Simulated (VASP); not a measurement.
# HgRu3 (I4/mmm) in VASP: further runs

The runs below take HgRu3 through single point, with PBE.

Everything below comes from runs of VASP 6.6.1. Logs are shortened: lines on timing, memory, paths and dates and some standing lists are left out, and cuts for length are marked.

### Step 1. The cell of the first run

The structure is tetragonal, space group I4/mmm (No. 139). Conventional cell: a = 4.152 Å, b = 4.152 Å, c = 8.084 Å, α = 90.00°, β = 90.00°, γ = 90.00°. Hg (site symmetry 4/mmm) has 12 Ru at 2.90 to 2.94 Å within 3.8 Å. Within 3.8 Å of Ru (site symmetry -4m2) lie 4 Hg at 2.90 Å and 8 Ru at 2.90 to 2.94 Å. Within 3.8 Å of Ru (site symmetry 4/mmm) lie 8 Ru at 2.90 Å and 4 Hg at 2.94 Å.

### Step 2. Single point, PBE (Pd replaced by Ru, lengths x 1.023, strained)

Input file INCAR:

```
PREC = Accurate
ENCUT = 520
EDIFF = 1E-6
ISMEAR = 0
SIGMA = 0.1
LREAL = F
LASPH = T
NELM = 100
ALGO = Normal
ISIF = 2
LWAVE = F
LCHARG = T
GGA = PE
LELF = T
LVHAR = T
NBANDS = 35
```

Input file KPOINTS:

```
Automatic mesh
0
Gamma
  14 14 14
```

Input file POSCAR:

```
HgRu3
1.0
   -2.0761360796      2.0761360796      4.0419688316
    2.0761360796     -2.0761360796      4.0419688316
    2.0761360796      2.0761360796     -4.0419688316
Hg Ru
1 3
Direct
    0.0000000000      0.0000000000      0.0000000000
    0.7500000000      0.2500000000      0.5000000000
    0.2500000000      0.7500000000      0.5000000000
    0.5000000000      0.5000000000      0.0000000000
```

Potentials or basis: VASP PAW PBE potentials, release 64 (Hg, Ru_pv).

On the command line:

```bash
$ cat potpaw_PBE.64/Hg/POTCAR potpaw_PBE.64/Ru_pv/POTCAR > POTCAR
$ mpirun -np 1 vasp_std > vasp.out
```

OUTCAR:

```text
PREC = Accurate
   ENCUT = 520
   EDIFF = 1E-6
   ISMEAR = 0
   LREAL = F
   LASPH = T
   NELM = 100
   ISIF = 2
   GGA = PE

 ion  position               nearest neighbor table
   1  0.000  0.000  0.000-   2 2.90   3 2.90   2 2.90   3 2.90   2 2.90   3 2.90   2 2.90   3 2.90
                             4 2.94   4 2.94   4 2.94   4 2.94
   2  0.750  0.250  0.500-   4 2.90   1 2.90   1 2.90   4 2.90   1 2.90   4 2.90   4 2.90   1 2.90
                             3 2.94   3 2.94   3 2.94   3 2.94
   3  0.250  0.750  0.500-   1 2.90   4 2.90   1 2.90   4 2.90   1 2.90   4 2.90   1 2.90   4 2.90
                             2 2.94   2 2.94   2 2.94   2 2.94
   4  0.500  0.500  0.000-   3 2.90   2 2.90   2 2.90   3 2.90   2 2.90   3 2.90   3 2.90   2 2.90
                             1 2.94   1 2.94   1 2.94   1 2.94

  LATTYP: Found a body centered tetragonal cell.
 ALAT       =     4.1522721592
 C/A-ratio  =     1.9468708585

  Lattice vectors:

 A1 = (  -2.0761360796,   2.0761360796,   4.0419688316)
 A2 = (   2.0761360796,  -2.0761360796,   4.0419688316)
 A3 = (   2.0761360796,   2.0761360796,  -4.0419688316)

Analysis of symmetry for initial positions (statically):
=====================================================================
 Subroutine PRICEL returns:
 Original cell was already a primitive cell.

 Routine SETGRP: Setting up the symmetry group for a
 body centered tetragonal supercell.

 Subroutine GETGRP returns: Found 16 space group operations
 (whereof 16 operations were pure point group operations)
 out of a pool of 16 trial point group operations.

The static configuration has the point symmetry D_4h.

Analysis of symmetry for dynamics (positions and initial velocities):
=====================================================================
 Subroutine PRICEL returns:
 Original cell was already a primitive cell.

 Routine SETGRP: Setting up the symmetry group for a
 body centered tetragonal supercell.

 Subroutine GETGRP returns: Found 16 space group operations
 (whereof 16 operations were pure point group operations)
 out of a pool of 16 trial point group operations.

The dynamic configuration has the point symmetry D_4h.

 Subroutine INISYM returns: Found 16 space group operations
 (whereof 16 operations are pure point group operations),
 and found     1 'primitive' translations

----------------------------------------------------------------------------------------

                                     Primitive cell

  volume of cell :      69.6891

  direct lattice vectors                    reciprocal lattice vectors
    -2.076136080  2.076136080  4.041968832     0.000000000  0.240831998  0.123702092
     2.076136080 -2.076136080  4.041968832     0.240831998  0.000000000  0.123702092
     2.076136080  2.076136080 -4.041968832     0.240831998  0.240831998  0.000000000

  length of vectors
     4.995817659  4.995817659  4.995817659     0.270743899  0.270743899  0.340587878

  position of ions in fractional coordinates (direct lattice)
     0.000000000  0.000000000  0.000000000
     0.750000000  0.250000000  0.500000000
     0.250000000  0.750000000  0.500000000
     0.500000000  0.500000000  0.000000000

  ion indices of the primitive-cell ions
   primitive index   ion index
                 1           1
                 2           2
                 3           3
                 4           4

----------------------------------------------------------------------------------------

 KPOINTS: Automatic mesh

Automatic generation of k-mesh.
 Grid dimensions read from file:
 generate k-points for:   14   14   14

 Generating k-lattice:

  Cartesian coordinates                     Fractional coordinates (reciprocal lattice)
     0.000000000  0.017202286  0.008835864     0.071428571 -0.000000000  0.000000000
     0.017202286  0.000000000  0.008835864    -0.000000000  0.071428571  0.000000000
     0.017202286  0.017202286  0.000000000     0.000000000  0.000000000  0.071428571

  Length of vectors
     0.019338850  0.019338850  0.024327706

  Shift w.r.t. Gamma in fractional coordinates (k-lattice)
     0.000000000  0.000000000  0.000000000

 Subroutine IBZKPT returns following result:
 ===========================================

 Found    244 irreducible k-points:

 Following reciprocal coordinates:
            Coordinates               Weight
  0.000000  0.000000  0.000000      1.000000
  0.071429  0.000000 -0.000000      8.000000
  0.142857  0.000000 -0.000000      8.000000
  0.214286  0.000000 -0.000000      8.000000
  0.285714  0.000000 -0.000000      8.000000
  0.357143  0.000000 -0.000000      8.000000
[... 16 lines left out ...]
  0.214286  0.142857 -0.000000     16.000000
  0.285714  0.142857 -0.000000     16.000000
 [... further k-points ...]
   k-points           NKPTS =    244   k-points in BZ     NKDIM =    244   number of bands    NBANDS=     35
   number of dos      NEDOS =    301   number of ions     NIONS =      4
   total plane-waves  NPLWV =  64000
   dimension x,y,z NGX =    40 NGY =   40 NGZ =   40
   dimension x,y,z NGXF=    80 NGYF=   80 NGZF=   80
   ions per type =               1   3
   NGX,Y,Z   is equivalent  to a cutoff of  13.31, 13.31, 13.31 a.u.
   NGXF,Y,Z  is equivalent  to a cutoff of  26.62, 26.62, 26.62 a.u.
 SYSTEM =  unknown system
   PREC   = accura    normal or accurate (medium, high low for compatibility)
   ISTART =      0    job   : 0-new  1-cont  2-samecut
   ICHARG =      2    charge: 1-file 2-atom 10-const
   ISPIN  =      1    spin polarized calculation?
   LNONCOLLINEAR =      F non collinear calculations
   LSORBIT =      F    spin-orbit coupling
   LASPH  =      T    aspherical Exc in radial PAW
   ENCUT  =  520.0 eV  38.22 Ry    6.18 a.u.   9.29  9.29  9.29*2*pi/ulx,y,z
   NELM   =    100;   NELMIN=  2; NELMDL= -5     # of ELM steps
   EDIFF  = 0.1E-05   stopping-criterion for ELM
   LREAL  =      F    real-space projection
   EDIFFG = 0.1E-04   stopping-criterion for IOM
   NSW    =      0    number of steps for IOM
   IBRION =     -1    ionic relax: 0-MD 1-quasi-New 2-CG
   NFREE  =      0    steps in history (QN), initial steepest desc. (CG)
   ISIF   =      2    stress and relaxation
   ISYM   =      2    0-nonsym 1-usesym 2-fastsym
   POTIM  = 0.5000    time-step for ionic-motion
   TEBEG  =    0.0;   TEEND  =   0.0 temperature during run
   PSTRESS=    0.0 pullay stress
   NELECT =      54.0000    total number of electrons
   NUPDOWN=      -1.0000    fix difference up-down
   EMIN   =  10.00;   EMAX   =-10.00  energy-range for DOS
   EFERMI =   0.00;   METHOD = LEGACY
   ISMEAR =     0;   SIGMA  =   0.10  broadening in eV -4-tet -1-fermi 0-gaus
   EFERMI_NEDOS =   21; number of points for ismear=-14 and -15
   IALGO  =     38    algorithm
   IMIX   =      4    mixing-type and parameters
     AMIX     =   0.40;   BMIX     =  1.00
     AMIX_MAG =   1.60;   BMIX_MAG =  1.00
  volume/ion in A,a.u.               =      17.42       117.57
  Fermi-wavevector in a.u.,A,eV,Ry     =   1.503665  2.841516 30.762906  2.261010
  Thomas-Fermi vector in A             =   2.614746
   LORBIT       =      0    0 simple, 1 ext, 2 COOP (PROOUT), +10 PAW based schemes
   GGA     = PE    functional components
   LHFCALC =     F    Hartree Fock is set to
   AEXX    =    0.0000 exact exchange contribution
   IVDW    =     0    specifies the selected vdW correction
   LEPSILON=     F    determine dielectric tensor
   LRPA    =     F    only Hartree local field effects (RPA)
 non-spin polarized calculation
 Gauss-broadening in eV      SIGMA  =   0.10
  energy-cutoff  :      520.00
  volume of cell :       69.69
 maximum number of plane-waves:      1895
 NGX is ok and might be reduce to    40
   NGX = 19   NGY = 19   NGZ = 19

 number of electron      53.9999994 magnetization

 Free energy of the ion-electron system (eV)
  ---------------------------------------------------
  ext. energy  EPLUGINS =         0.00000000
  ---------------------------------------------------
  free energy    TOTEN  =       -24.87013095 eV

  energy without entropy =      -24.82820946  energy(sigma->0) =      -24.84917021

 E-fermi :   7.7685     XC(G=0): -12.6033

 val. band max:        7.7679866676   @ k =   0.3571   0.0714   0.0714
 cond. band min:       7.7716343299   @ k =   0.1429   0.1429   0.0000
 fundamental gap:      0.0036476622
 Fermi energy:         7.7684574274

 k-point     1 :       0.0000    0.0000    0.0000
  band No.  band energies     occupation
      1     -34.8393      2.00000
      2     -34.6710      2.00000
      3     -34.6710      2.00000
      4     -34.6459      2.00000
      5     -34.6459      2.00000
      6     -34.4887      2.00000
[... 27 lines left out ...]
     34      14.8268      0.00000
     35      15.5936      0.00000

 k-point     2 :       0.0714    0.0000   -0.0000
  band No.  band energies     occupation
      1     -34.8389      2.00000
      2     -34.6758      2.00000
      3     -34.6749      2.00000
      4     -34.6398      2.00000
      5     -34.6387      2.00000
      6     -34.4874      2.00000
[... 27 lines left out ...]
     34      14.7456      0.00000
     35      15.2761      0.00000

 k-point     3 :       0.1429    0.0000   -0.0000
  band No.  band energies     occupation
      1     -34.8373      2.00000
      2     -34.6844      2.00000
      3     -34.6816      2.00000
      4     -34.6266      2.00000
      5     -34.6234      2.00000
      6     -34.4843      2.00000
[... 27 lines left out ...]
     34      14.6942      0.00000
     35      15.2582      0.00000
[... 723 lines left out ...]
 k-point    23 :       0.2143    0.1429   -0.0000
  band No.  band energies     occupation
      1     -34.8291      2.00000
      2     -34.7072      2.00000
      3     -34.6982      2.00000
      4     -34.5976      2.00000
      5     -34.5709      2.00000
      6     -34.5078      2.00000
[... 27 lines left out ...]
     34      13.6858      0.00000
     35      15.6480      0.00000

 k-point    24 :       0.2857    0.1429   -0.0000
  band No.  band energies     occupation
      1     -34.8263      2.00000
      2     -34.7122      2.00000
      3     -34.6992      2.00000
      4     -34.5877      2.00000
      5     -34.5509      2.00000
      6     -34.5280      2.00000
[... 27 lines left out ...]
     34      13.4338      0.00000
     35      15.7905      0.00000

 [... further k-points ...]

------------------------ aborting loop because EDIFF is reached ----------------------------------------

  FORCE on cell =-STRESS in cart. coord.  units (eV):
  Direction    XX          YY          ZZ          XY          YZ          ZX
  --------------------------------------------------------------------------------------
  -------------------------------------------------------------------------------------
  Total       -9.8692391     -9.8692391     -6.9788662      0.0000000     -0.0000000     -0.0000000
  in kB     -226.8974788   -226.8974788   -160.4467298      0.0000000     -0.0000000     -0.0000000
  external PRESSURE =    -204.7472291 kB  Pullay stress =       0.0000000 kB

 VOLUME and BASIS-vectors are now :
 -----------------------------------------------------------------------------
  energy-cutoff  :      520.00
  volume of cell :       69.69
      direct lattice vectors                 reciprocal lattice vectors
    -2.076136080  2.076136080  4.041968832     0.000000000  0.240831998  0.123702092
     2.076136080 -2.076136080  4.041968832     0.240831998  0.000000000  0.123702092
     2.076136080  2.076136080 -4.041968832     0.240831998  0.240831998  0.000000000

 POSITION                                       TOTAL-FORCE (eV/Angst)
 -----------------------------------------------------------------------------------
      0.00000      0.00000      0.00000        -0.000000     -0.000000     -0.000000
     -0.00000      2.07614      2.02098         0.000000     -0.000000      0.000000
      2.07614     -0.00000      2.02098        -0.000000      0.000000     -0.000000
      0.00000      0.00000      4.04197        -0.000000     -0.000000     -0.000000
 -----------------------------------------------------------------------------------
    total drift:                               -0.000000     -0.000000      0.000000

  FREE ENERGIE OF THE ION-ELECTRON SYSTEM (eV)
  ---------------------------------------------------
  free  energy   TOTEN  =       -24.8701309507 eV

  energy  without entropy=      -24.8282094613  energy(sigma->0) =      -24.84917021
```

Run time: 8.2 min. Hardware: 1 thread of Intel Xeon Platinum 8488C (Sapphire Rapids), shared host; peak memory 0.61 GiB.

What came out:

| Item | Value |
| --- | --- |
| Free energy | -24.8701 eV |
| Pressure | -20.5 GPa |
| Band gap on the k mesh | zero (bands 27 and 28 overlap by 1.02 eV) |

Caveat: the cell differs from its parent crystal (Pd replaced by Ru, lengths x 1.023, strained); the cell stands under tension; spin-orbit coupling is left out, which moves the levels of the heavy elements.

### Step 3. Single point, PBE (Pd replaced by Ru, lengths x 1.023, strained)

Input file INCAR:

```
SYSTEM = HgRu3
  ALGO = Normal
  EDIFF = 1E-6
  ENCUT = 520
  GGA = PE
  ISIF = 2
  ISMEAR = 0
  LASPH = .TRUE.
  LCHARG = .FALSE.
  LREAL = .FALSE.
  LWAVE = .FALSE.
  NBANDS = 35
  NELM = 100
  PREC = Accurate
  SIGMA = 0.1
```

Input file KPOINTS:

```
k-points
0
G
  6 6 6
  0 0 0
```

POSCAR is that of step 2.

Potentials or basis: VASP PAW PBE potentials, release 64 (Hg, Ru_pv).

On the command line:

```bash
$ cat potpaw_PBE.64/Hg/POTCAR potpaw_PBE.64/Ru_pv/POTCAR > POTCAR
$ mpirun -np 1 vasp_std > vasp.out
```

It took 74 s on 1 thread of Intel Xeon Platinum 8488C (Sapphire Rapids), shared host; peak memory 0.27 GiB.

The run converged. Its results:

- Free energy: -24.8553 eV
- Pressure: -20.4 GPa
- Band gap on the k mesh: zero (bands 27 and 28 overlap by 0.97 eV)

Stress tensor (GPa, compression positive):
```
-22.51   0.00   0.00
  0.00 -22.51   0.00
  0.00   0.00 -16.03
```

Levels at points of the mesh, in eV from the Fermi level:
```
           k point  band 24  band 25  band 26  band 27  band 28  band 29  band 30  band 31
(0.00, 0.00, 0.00)    -0.18    -0.13    -0.11     0.67     0.77     0.77     1.49     2.42
(0.50, 0.00, 0.00)    -0.82    -0.66    -0.44    -0.40    -0.30    -0.21     0.84     1.21
(0.50, 0.50, 0.00)    -0.87    -0.29    -0.13    -0.11     0.35     0.37     0.87     1.00
(0.50, 0.50, 0.50)    -0.53    -0.38     0.16     0.47     1.06     1.06     1.07     1.49
```

Caveat: the cell differs from its parent crystal (Pd replaced by Ru, lengths x 1.023, strained); the cell stands under tension; spin-orbit coupling is left out, which moves the levels of the heavy elements.
